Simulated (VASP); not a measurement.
# Dynamics of ZnInGaO4 at finite temperature, part 3 of 3

Wanted: temperature and structure of ZnInGaO4 along a short trajectory. The start is a computed cell from the Materials Project.

VASP 6.6.1; LDA; plane waves and PAW (In, Ga, Zn, O).

So far. Step 2 (Relax the host): The run ended after 9 ionic steps, 0.144 eV below its first step, once forces and stress met EDIFFG = -0.02. Step 3 (Relax the host again, on a new basis): The start already met the threshold, so nothing moved.

## Step 4: Molecular dynamics (continued)

Parts of OUTCAR (step 4):

```text
 Found      1 irreducible k-points:

   k-points           NKPTS =      1   k-points in BZ     NKDIM =      1   number of bands    NBANDS=    104

   dimension x,y,z NGX =    40 NGY =   80 NGZ =   80
   dimension x,y,z NGXF=    80 NGYF=  160 NGZF=  160

   ENCUT  =  340.0 eV  24.99 Ry    5.00 a.u.  13.14 26.27 26.27*2*pi/ulx,y,z

   NELECT =     168.0000    total number of electrons

 E-fermi :   3.3031

 k-point     1 :       0.0000    0.0000    0.0000
  band No.  band energies     occupation
    ...
     80       2.1943      2.00000
     81       2.4034      2.00000
     82       2.4982      2.00000
     83       2.8054      2.00000
     84       2.8199      2.00000
     85       3.7745      0.00000
     86       6.9189      0.00000
     87       7.5327      0.00000
     88       7.6211      0.00000
     89       7.6565      0.00000
    ...

  Total      -26.9761498    -28.8586294    -44.9379727      0.8500711     -1.2618215      0.7920826
  in kB     -133.9389609   -143.2856381   -223.1209947      4.2206778     -6.2650552      3.9327599
  external PRESSURE =    -166.7818646 kB  Pullay stress =       0.0000000 kB

  energy-cutoff  :      340.00
  volume of cell :      322.69
      direct lattice vectors                 reciprocal lattice vectors
     1.652622818  0.954142229  8.526789023     0.302549375  0.174676963  0.039092480
    -3.305245635  1.908284457 17.053578045    -0.151274687  0.087338481  0.019546240
     0.000000000 -3.816568915 17.053578045     0.000000000 -0.174676963  0.019546240

 POSITION                                       TOTAL-FORCE (eV/Angst)
 -----------------------------------------------------------------------------------
     -3.26202     -1.87202     34.25117        -0.474425     -1.702729     -0.031975
     -3.17288     -0.08584     25.63601        -0.349904      1.598847      0.257880
     -0.02253      1.89293     17.04159         0.716990     -0.884539     -0.073619
     -1.56509     -1.00045     17.12543        -1.018260      0.261339      0.969640
     -0.02922      0.02384     20.13371         0.493399     -0.327705      0.366271
     -0.02084     -1.84118     28.65353         0.190705     -0.463952     -0.065675
     -1.74715      1.00812     28.64996         1.005345      0.208548      0.391274
     -1.61023     -1.00626     37.16962        -0.812948      1.296981      1.966349
     -0.16111      0.09743      5.63672         0.839231     -0.376192      0.241364
      0.07813     -1.86629     14.17695        -0.756815     -0.052323     -0.453651
     -1.82527      0.94073     14.16411         0.349703     -0.355938     -0.901688
     -1.68678     -0.97058     22.50126        -0.220632      0.694117      0.783845
     -0.04926     -0.07911     22.10058         0.861179      0.739636     -0.277091
     -0.08223     -1.87282     30.61979        -0.488617     -0.616783     -0.304579
     -1.67120      1.06619     30.64743        -0.177356     -0.235896     -0.395659
     -1.76177     -0.90860     39.20263         0.241261     -0.077902     -0.734404
     -0.01221      0.04065      3.01553         0.079980      0.443927      0.055720
      0.00397     -1.86001     11.67564        -0.754814     -1.209357     -0.091284
     -1.62442      0.96452     11.73552        -0.118979     -0.032181      0.215231
     -1.70982     -0.88608     20.22916        -0.105634     -0.502849     -0.155412
     -0.02911      0.02757     18.21999         0.196940     -0.207681      0.058241
     -0.02418     -2.03850     26.70579        -0.160108      1.003973      0.671127
     -1.62912      0.94902     26.73807         0.162615     -0.116716     -0.138623
     -1.53969     -0.95931     35.32324        -0.254165     -0.139342     -1.284362
     -0.00982     -0.09498      7.57258         0.067597      0.638939     -0.186719
      0.06200     -1.90746     16.16185         0.805372     -0.382330     -0.946655
     -1.74493      0.81600     16.04033         0.491262      1.507697      0.359771
     -1.49604     -0.94422     24.53898        -0.819994     -0.703032     -0.320133
 -----------------------------------------------------------------------------------
    total drift:                               -0.011074      0.006556     -0.024816

  FREE ENERGIE OF THE ION-ELECTRON SYSTEM (eV)
  ---------------------------------------------------
  free  energy   TOTEN  =      -170.6501982386 eV

  energy  without entropy=     -170.6501982134  energy(sigma->0) =     -170.65019823

[... 3 further parts left out ...]
```

The trajectory, sampled:

```csv
time (fs),T (K),potential (meV/atom)
1.0,301,0.0
18.0,130,21.9
34.0,190,18.0
51.0,165,26.0
67.0,163,29.6
84.0,211,28.1
101.0,263,27.3
117.0,331,24.9
134.0,223,42.3
150.0,323,35.0
167.0,313,40.5
184.0,309,45.0
200.0,344,42.8
217.0,432,31.7
233.0,306,41.8
250.0,297,38.1
```

Mean square displacement at the end: In 0.013 Å², Ga 0.0060 Å², Zn 0.026 Å², O 0.013 Å².

Positions (Å) and forces (eV/Å) at 250.0 fs:

```xyz
28
Lattice="1.653 0.954 8.527 -3.305 1.908 17.054 0.000 -3.817 17.054" Properties=species:S:1:pos:R:3:forces:R:3 pbc="T T T"
In   -3.262   -1.872   34.251   -0.474   -1.703   -0.032
In   -3.173   -0.086   25.636   -0.350    1.599    0.258
In   -0.023    1.893   17.042    0.717   -0.885   -0.074
In   -1.565   -1.000   17.125   -1.018    0.261    0.970
Ga   -0.029    0.024   20.134    0.493   -0.328    0.366
Ga   -0.021   -1.841   28.654    0.191   -0.464   -0.066
Ga   -1.747    1.008   28.650    1.005    0.209    0.391
Ga   -1.610   -1.006   37.170   -0.813    1.297    1.966
Zn   -0.161    0.097    5.637    0.839   -0.376    0.241
Zn    0.078   -1.866   14.177   -0.757   -0.052   -0.454
Zn   -1.825    0.941   14.164    0.350   -0.356   -0.902
Zn   -1.687   -0.971   22.501   -0.221    0.694    0.784
O    -0.049   -0.079   22.101    0.861    0.740   -0.277
O    -0.082   -1.873   30.620   -0.489   -0.617   -0.305
O    -1.671    1.066   30.647   -0.177   -0.236   -0.396
O    -1.762   -0.909   39.203    0.241   -0.078   -0.734
O    -0.012    0.041    3.016    0.080    0.444    0.056
O     0.004   -1.860   11.676   -0.755   -1.209   -0.091
O    -1.624    0.965   11.736   -0.119   -0.032    0.215
O    -1.710   -0.886   20.229   -0.106   -0.503   -0.155
O    -0.029    0.028   18.220    0.197   -0.208    0.058
O    -0.024   -2.038   26.706   -0.160    1.004    0.671
O    -1.629    0.949   26.738    0.163   -0.117   -0.139
O    -1.540   -0.959   35.323   -0.254   -0.139   -1.284
O    -0.010   -0.095    7.573    0.068    0.639   -0.187
O     0.062   -1.907   16.162    0.805   -0.382   -0.947
O    -1.745    0.816   16.040    0.491    1.508    0.360
O    -1.496   -0.944   24.539   -0.820   -0.703   -0.320
```

This step gave:

| Property | Result |
| --- | --- |
| electronic cycles | 1017 |
| electrons | 168 |
| mean temperature over the second half | 319.8 K |
| mean potential energy over the second half | -6.093 eV/atom |

From every step, with the plain mean of all displacements taken off; figures from the saved frames alone differ a little. The mean square displacement by time:

| time (fs) | In (Å²) | Ga (Å²) | Zn (Å²) | O (Å²) |
| --- | --- | --- | --- | --- |
| 10 | 6.0e-4 | 0.00120 | 0.00145 | 0.00325 |
| 20 | 0.00195 | 0.00335 | 0.00505 | 0.00685 |
| 30 | 0.0039 | 0.0049 | 0.0097 | 0.0073 |
| 40 | 0.0059 | 0.0065 | 0.0141 | 0.009 |
| 50 | 0.00773 | 0.00857 | 0.0172 | 0.0108 |
| 60 | 0.0093 | 0.0102 | 0.0185 | 0.0131 |
| 70 | 0.0106 | 0.00995 | 0.0183 | 0.0159 |
| 80 | 0.0118 | 0.0081 | 0.0176 | 0.0171 |
| 90 | 0.013 | 0.0059 | 0.0172 | 0.0158 |
| 100 | 0.0139 | 0.00397 | 0.0169 | 0.0121 |
| 110 | 0.0146 | 0.00275 | 0.0158 | 0.0101 |
| 120 | 0.0158 | 0.00325 | 0.0146 | 0.0134 |
| 130 | 0.0171 | 0.0054 | 0.0142 | 0.0168 |
| 140 | 0.0177 | 0.0072 | 0.0151 | 0.0144 |
| 150 | 0.018 | 0.0076 | 0.0162 | 0.0146 |
| 160 | 0.0176 | 0.00725 | 0.0166 | 0.0175 |
| 170 | 0.0168 | 0.00625 | 0.0171 | 0.0177 |
| 180 | 0.0159 | 0.0052 | 0.018 | 0.0188 |
| 190 | 0.0145 | 0.0047 | 0.0177 | 0.0194 |
| 200 | 0.0132 | 0.00487 | 0.0161 | 0.0183 |
| 210 | 0.0123 | 0.0052 | 0.0151 | 0.0159 |
| 220 | 0.0115 | 0.00555 | 0.0164 | 0.0144 |
| 230 | 0.0117 | 0.0058 | 0.0197 | 0.0164 |
| 240 | 0.0128 | 0.0061 | 0.023 | 0.016 |

No pair distribution is given: the count made for it misses images in a cell this skewed or flat.

## Step 5: Summary of results

```
stage 1 (nhc, 300 to 300 K) : mean temperature over the second half 320 K
```

In words: Over the second half of the last stage the temperature averages 320 K, against a target of 300 K at its end. The stage lasts 249 fs, and over its second half the mean square displacements average 0.015 Å² for In, 0.0059 Å² for Ga, 0.017 Å² for Zn and 0.017 Å² for O. In the last stage some displacements still grow at the end, so the places and amplitudes are not settled. The run is short and the cell small, so averages carry sampling noise and a crystal can overheat past its melting point.

Measured cost of the runs behind these results (VASP, LDA, ZnInGaO4), all on 4 MPI ranks of Intel Xeon Platinum 8259CL at 2.50GHz (Skylake/Cascade Lake), shared host:

| run | atoms | k-mesh | cutoff | runs | wall time |
| --- | --- | --- | --- | --- | --- |
| cell relaxation | 7 | 7×7×7 | 520 eV | 2 | 4.1 to 16 min each |
| dynamics of 250 steps | 28 | 1×1×1 | 340 eV | 1 | 40 min |

[Lines on the potential files, build, host, timing and source positions are cut from VASP's logs without a mark.]

[Logs are printed without paths, hosts, clocks, repeated set-up lines and the standing remarks that a program may print on its own settings, such as how far it seeks lower states.]

[Hosts, paths, dates, database ids (printed as entryN), source tags and the programs' standing remarks are cut or masked in the printed files.]

[Runs that stopped without an error message from VASP are left out.]
